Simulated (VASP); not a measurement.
# YRh (Cmmm) in VASP: further runs

YRh is run at these levels: PBEsol; tasks: single point.

All numbers are computed with VASP 6.6.1; they aren't measurements. Logs are shortened: lines on timing, memory, paths and dates and some standing lists are left out, and cuts for length are marked.

## Step 1: The cell of the first run

Symmetry: Cmmm, No. 65, orthorhombic system. Conventional cell: a = 4.788 Å, b = 4.848 Å, c = 3.407 Å, α = 90.00°, β = 90.00°, γ = 90.00°. Y (site symmetry mmm) has 8 Rh at 2.94 to 2.96 Å and 6 Y at 3.41 Å within 3.9 Å. Rh (site symmetry mmm) has 8 Y at 2.94 to 2.96 Å and 6 Rh at 3.41 Å within 3.9 Å.

## Step 2: Single point, PBEsol (strain +0.0125 x Voigt [0, 0, 0, 1, 0, 0])

INCAR reads:

```
PREC = Accurate
ENCUT = 520
EDIFF = 1E-6
ISMEAR = 0
SIGMA = 0.15
LREAL = False
LASPH = True
NELM = 80
ALGO = Fast
ISIF = 2
LWAVE = False
LCHARG = True
GGA = PS
LELF = True
LVHAR = True
NBANDS = 20
```

KPOINTS reads:

```
Automatic mesh
0
Gamma
  14 14 14
```

POSCAR reads:

```
YRh
1.0
    3.4070000000      0.0000000000      0.0000000000
    0.0000000000      3.4070000000      0.0212937500
    0.0000000000      0.0212937500      3.4070000000
Y Rh
1 1
Direct
    0.5000000000      0.5000000000      0.5000000000
    0.0000000000      0.0000000000      0.0000000000
```

Potentials or basis: VASP PAW PBE potentials, release 64 (Y_sv, Rh_pv).

On the command line:

```console
> cat potpaw_PBE.64/Y_sv/POTCAR potpaw_PBE.64/Rh_pv/POTCAR > POTCAR
> mpirun -np 1 vasp_std > vasp.out
```

OUTCAR:

```text
PREC = Accurate
   ENCUT = 520
   EDIFF = 1E-6
   ISMEAR = 0
   LREAL = False
   LASPH = True
   NELM = 80
   ISIF = 2
   GGA = PS

 ion  position               nearest neighbor table
   1  0.500  0.500  0.500-   2 2.94   2 2.94   2 2.94   2 2.94   2 2.96   2 2.96   2 2.96   2 2.96

   2  0.000  0.000  0.000-   1 2.94   1 2.94   1 2.94   1 2.94   1 2.96   1 2.96   1 2.96   1 2.96

  LATTYP: Found a base centered orthorhombic cell.
 ALAT       =     4.7881116970
 B/A-ratio  =     1.0125786164
 C/A-ratio  =     0.7115539936

  Lattice vectors:

 A1 = (   0.0000000000,  -0.0212937500,  -3.4070000000)
 A2 = (   0.0000000000,   3.4070000000,   0.0212937500)
 A3 = (   3.4070000000,   0.0000000000,   0.0000000000)

Analysis of symmetry for initial positions (statically):
=====================================================================
 Subroutine PRICEL returns:
 Original cell was already a primitive cell.

 Routine SETGRP: Setting up the symmetry group for a
 base centered orthorhombic supercell.

 Subroutine GETGRP returns: Found  8 space group operations
 (whereof  8 operations were pure point group operations)
 out of a pool of  8 trial point group operations.

The static configuration has the point symmetry D_2h.

Analysis of symmetry for dynamics (positions and initial velocities):
=====================================================================
 Subroutine PRICEL returns:
 Original cell was already a primitive cell.

 Routine SETGRP: Setting up the symmetry group for a
 base centered orthorhombic supercell.

 Subroutine GETGRP returns: Found  8 space group operations
 (whereof  8 operations were pure point group operations)
 out of a pool of  8 trial point group operations.

The dynamic configuration has the point symmetry D_2h.

 Subroutine INISYM returns: Found  8 space group operations
 (whereof  8 operations are pure point group operations),
 and found     1 'primitive' translations

----------------------------------------------------------------------------------------

                                     Primitive cell

  volume of cell :      39.5457

  direct lattice vectors                    reciprocal lattice vectors
     3.407000000  0.000000000  0.000000000     0.293513355  0.000000000  0.000000000
     0.000000000  3.407000000  0.021293750     0.000000000  0.293524821 -0.001834530
     0.000000000  0.021293750  3.407000000     0.000000000 -0.001834530  0.293524821

[... 81 lines left out ...]
   ENCUT  =  520.0 eV  38.22 Ry    6.18 a.u.   6.33  6.33  6.33*2*pi/ulx,y,z
   NELM   =     80;   NELMIN=  2; NELMDL= -5     # of ELM steps
   EDIFF  = 0.1E-05   stopping-criterion for ELM
   LREAL  =      F    real-space projection
   EDIFFG = 0.1E-04   stopping-criterion for IOM
   NSW    =      0    number of steps for IOM
   IBRION =     -1    ionic relax: 0-MD 1-quasi-New 2-CG
   NFREE  =      0    steps in history (QN), initial steepest desc. (CG)
   ISIF   =      2    stress and relaxation
   ISYM   =      2    0-nonsym 1-usesym 2-fastsym
   POTIM  = 0.5000    time-step for ionic-motion
   TEBEG  =    0.0;   TEEND  =   0.0 temperature during run
   PSTRESS=    0.0 pullay stress
   NELECT =      26.0000    total number of electrons
   NUPDOWN=      -1.0000    fix difference up-down
   EMIN   =  10.00;   EMAX   =-10.00  energy-range for DOS
   EFERMI =   0.00;   METHOD = LEGACY
   ISMEAR =     0;   SIGMA  =   0.15  broadening in eV -4-tet -1-fermi 0-gaus
   EFERMI_NEDOS =   21; number of points for ismear=-14 and -15
   IALGO  =     68    algorithm
   IMIX   =      4    mixing-type and parameters
     AMIX     =   0.40;   BMIX     =  1.00
     AMIX_MAG =   1.60;   BMIX_MAG =  1.00
  volume/ion in A,a.u.               =      19.77       133.43
  Fermi-wavevector in a.u.,A,eV,Ry     =   1.423528  2.690079 27.571296  2.026433
  Thomas-Fermi vector in A             =   2.544116
   LORBIT       =      0    0 simple, 1 ext, 2 COOP (PROOUT), +10 PAW based schemes
   GGA     = PS    functional components
   LHFCALC =     F    Hartree Fock is set to
   AEXX    =    0.0000 exact exchange contribution
   IVDW    =     0    specifies the selected vdW correction
   LEPSILON=     F    determine dielectric tensor
   LRPA    =     F    only Hartree local field effects (RPA)
 non-spin polarized calculation
 RMM-DIIS sequential band-by-band and
 Gauss-broadening in eV      SIGMA  =   0.15
  energy-cutoff  :      520.00
  volume of cell :       39.55
 maximum number of plane-waves:      1082
 NGX is ok and might be reduce to    28
   NGX = 13   NGY = 13   NGZ = 13

 number of electron      26.0000004 magnetization

 Free energy of the ion-electron system (eV)
  ---------------------------------------------------
  ext. energy  EPLUGINS =         0.00000000
  ---------------------------------------------------
  free energy    TOTEN  =       -16.56837393 eV

  energy without entropy =      -16.55384900  energy(sigma->0) =      -16.56111146

 E-fermi :   6.5614     XC(G=0): -11.8428

 val. band max:        6.5427537340   @ k =   0.5000   0.3571   0.2143
 cond. band min:       6.5636814850   @ k =   0.2857   0.5000   0.5000
 fundamental gap:      0.0209277510
 Fermi energy:         6.5614426514

 k-point     1 :       0.0000    0.0000    0.0000
  band No.  band energies     occupation
      1     -39.3111      2.00000
      2     -39.3054      2.00000
      3     -39.2998      2.00000
      4     -35.4610      2.00000
      5     -15.2913      2.00000
      6     -15.2878      2.00000
[... 541 lines left out ...]
     19      13.6009      0.00000
     20      19.0125      0.00000

 [... further k-points ...]

------------------------ aborting loop because EDIFF is reached ----------------------------------------

  FORCE on cell =-STRESS in cart. coord.  units (eV):
  Direction    XX          YY          ZZ          XY          YZ          ZX
  --------------------------------------------------------------------------------------
  -------------------------------------------------------------------------------------
  Total       -0.6324204     -0.6355067     -0.6355067      0.0000000     -0.1135040      0.0000000
  in kB      -25.6222365    -25.7472763    -25.7472763      0.0000000     -4.5985659      0.0000000
  external PRESSURE =     -25.7055963 kB  Pullay stress =       0.0000000 kB

 VOLUME and BASIS-vectors are now :
 -----------------------------------------------------------------------------
  energy-cutoff  :      520.00
  volume of cell :       39.55
      direct lattice vectors                 reciprocal lattice vectors
     3.407000000  0.000000000  0.000000000     0.293513355  0.000000000  0.000000000
     0.000000000  3.407000000  0.021293750     0.000000000  0.293524821 -0.001834530
     0.000000000  0.021293750  3.407000000     0.000000000 -0.001834530  0.293524821

 POSITION                                       TOTAL-FORCE (eV/Angst)
 -----------------------------------------------------------------------------------
      1.70350      1.71415      1.71415         0.000000     -0.000000      0.000000
      0.00000      0.00000      0.00000         0.000000      0.000000      0.000000
 -----------------------------------------------------------------------------------
    total drift:                               -0.000000      0.000000      0.000000

  FREE ENERGIE OF THE ION-ELECTRON SYSTEM (eV)
  ---------------------------------------------------
  free  energy   TOTEN  =       -16.5683739251 eV

  energy  without entropy=      -16.5538490012  energy(sigma->0) =      -16.56111146
```

stdout:

```text
POSCAR found type information on POSCAR Y Rh
 POSCAR found :  2 types and       2 ions
 scaLAPACK will be used
 -----------------------------------------------------------------------------
|                                                                             |
|                                                                             |
|     You enforced a specific xc type in the INCAR file but a different       |
|     I HOPE YOU KNOW WHAT YOU ARE DOING!                                     |
|                                                                             |
 -----------------------------------------------------------------------------

 LDA part: xc-table for (Slater+PW92), standard interpolation
 POSCAR, INCAR and KPOINTS ok, starting setup
 FFT: planning ... GRIDC
 FFT: planning ... GRID_SOFT
 FFT: planning ... GRID
 WAVECAR not read
 entering main loop
WARNING in EDDRMM: call to ZHEGV failed, returncode =   8  4     12
WARNING in EDDRMM: call to ZHEGV failed, returncode =   6  3     13
WARNING in EDDRMM: call to ZHEGV failed, returncode =   6  3     14
WARNING in EDDRMM: call to ZHEGV failed, returncode =   8  4     10
WARNING in EDDRMM: call to ZHEGV failed, returncode =   6  3     19
WARNING in EDDRMM: call to ZHEGV failed, returncode =   8  4     19
WARNING in EDDRMM: call to ZHEGV failed, returncode =   6  3     15
WARNING in EDDRMM: call to ZHEGV failed, returncode =   6  3      8
```

It took 11 min on 1 thread of Intel Xeon 8259CL, shared host; peak memory 0.5 GiB.

Results:

| Item | Value |
| --- | --- |
| Free energy | -16.5684 eV |
| Pressure | -2.6 GPa |
| Band gap on the k mesh | zero (bands 13 and 14 overlap by 0.87 eV) |

Stress tensor (GPa, compression positive):
```
-2.56  0.00  0.00
 0.00 -2.57 -0.46
 0.00 -0.46 -2.57
```

Levels at points of the mesh, in eV from the Fermi level:
```tsv
k point	band 9	band 10	band 11	band 12	band 13	band 14	band 15	band 16	band 17	band 18
(0.00, 0.00, 0.00)	-3.88	-3.88	-1.68	-1.64	-1.60	2.25	2.25	5.93	5.97	6.02
(0.50, 0.00, 0.00)	-2.87	-2.48	-1.78	-1.78	-1.30	0.41	0.44	2.34	2.39	5.11
(0.00, 0.50, 0.00)	-2.87	-2.48	-1.78	-1.78	-1.30	0.41	0.44	2.37	2.37	5.11
(0.50, 0.50, 0.00)	-3.76	-2.60	-2.60	-0.66	0.26	1.82	1.82	2.93	5.43	5.43
(0.00, 0.50, 0.50)	-3.76	-2.62	-2.58	-0.66	0.26	1.74	1.91	2.93	5.38	5.48
(0.50, 0.50, 0.50)	-2.39	-2.37	-1.03	-0.99	-0.95	-0.61	-0.61	4.96	6.91	6.91
```

Caveat: the cell differs from its parent crystal (strain +0.0125 x Voigt [0, 0, 0, 1, 0, 0]); the PAW data sets were made with another functional, which shifts forces and pressure a little.

## Step 3: Single point, PBEsol (strain +0.0075 x Voigt [0, 0, 0, 1, 0, 0])

INCAR reads:

```
SYSTEM = YRh
PREC = Accurate
ENCUT = 520
EDIFF = 1E-7
ISMEAR = 0
SIGMA = 0.15
LREAL = .FALSE.
LASPH = .TRUE.
NELM = 60
ALGO = Fast
ISIF = 2
LWAVE = .FALSE.
LCHARG = .FALSE.
GGA = PS
NBANDS = 20
```

KPOINTS reads:

```
Automatic mesh
0
G
  14 14 14
  0 0 0
```

POSCAR reads:

```
YRh
1.0
    3.4070000000      0.0000000000      0.0000000000
    0.0000000000      3.4070000000      0.0127762500
    0.0000000000      0.0127762500      3.4070000000
Y Rh
1 1
Direct
    0.5000000000      0.5000000000      0.5000000000
    0.0000000000      0.0000000000      0.0000000000
```

Potentials or basis: VASP PAW PBE potentials, release 64 (Y_sv, Rh_pv).

On the command line:

```console
> cat potpaw_PBE.64/Y_sv/POTCAR potpaw_PBE.64/Rh_pv/POTCAR > POTCAR
> mpirun -np 1 vasp_std > vasp.out
```

OUTCAR:

```text
SYSTEM = YRh
   PREC = Accurate
   ENCUT = 520
   EDIFF = 1E-7
   ISMEAR = 0
   LREAL = .FALSE.
   LASPH = .TRUE.
   NELM = 60
   ISIF = 2
   GGA = PS

 ion  position               nearest neighbor table
   1  0.500  0.500  0.500-   2 2.94   2 2.94   2 2.94   2 2.94   2 2.96   2 2.96   2 2.96   2 2.96

   2  0.000  0.000  0.000-   1 2.94   1 2.94   1 2.94   1 2.94   1 2.96   1 2.96   1 2.96   1 2.96

  LATTYP: Found a base centered orthorhombic cell.
 ALAT       =     4.8001572610
 B/A-ratio  =     1.0075282309
 C/A-ratio  =     0.7097684127
[... 745 lines left out ...]

  FORCE on cell =-STRESS in cart. coord.  units (eV):
  Direction    XX          YY          ZZ          XY          YZ          ZX
  --------------------------------------------------------------------------------------
  -------------------------------------------------------------------------------------
  Total       -0.6347397     -0.6358636     -0.6358636      0.0000000     -0.0680698      0.0000000
  in kB      -25.7155583    -25.7610892    -25.7610892      0.0000000     -2.7577483      0.0000000
  external PRESSURE =     -25.7459123 kB  Pullay stress =       0.0000000 kB

 VOLUME and BASIS-vectors are now :
 -----------------------------------------------------------------------------
  energy-cutoff  :      520.00
  volume of cell :       39.55
      direct lattice vectors                 reciprocal lattice vectors
     3.407000000  0.000000000  0.000000000     0.293513355  0.000000000  0.000000000
     0.000000000  3.407000000  0.012776250     0.000000000  0.293517482 -0.001100691
     0.000000000  0.012776250  3.407000000     0.000000000 -0.001100691  0.293517482

 POSITION                                       TOTAL-FORCE (eV/Angst)
 -----------------------------------------------------------------------------------
      1.70350      1.70989      1.70989         0.000000      0.000000      0.000000
      0.00000      0.00000      0.00000         0.000000     -0.000000      0.000000
 -----------------------------------------------------------------------------------
    total drift:                               -0.000000      0.000000      0.000000

  FREE ENERGIE OF THE ION-ELECTRON SYSTEM (eV)
  ---------------------------------------------------
  free  energy   TOTEN  =       -16.5688124138 eV

  energy  without entropy=      -16.5542848263  energy(sigma->0) =      -16.56154862
```

It took 14 min on 1 thread of Intel Xeon 8259CL, shared host; peak memory 0.5 GiB.

Results:

```yaml
Free_energy: -16.5688 eV
Pressure: -2.6 GPa
Band_gap_on_the_k_mesh: zero (bands 13 and 14 overlap by 0.87 eV)
```

Stress tensor (GPa, compression positive):
```
-2.57  0.00  0.00
 0.00 -2.58 -0.28
 0.00 -0.28 -2.58
```

Caveat: the cell differs from its parent crystal (strain +0.0075 x Voigt [0, 0, 0, 1, 0, 0]); the PAW data sets were made with another functional, which shifts forces and pressure a little.

(Part 1 of 2 ends here.)
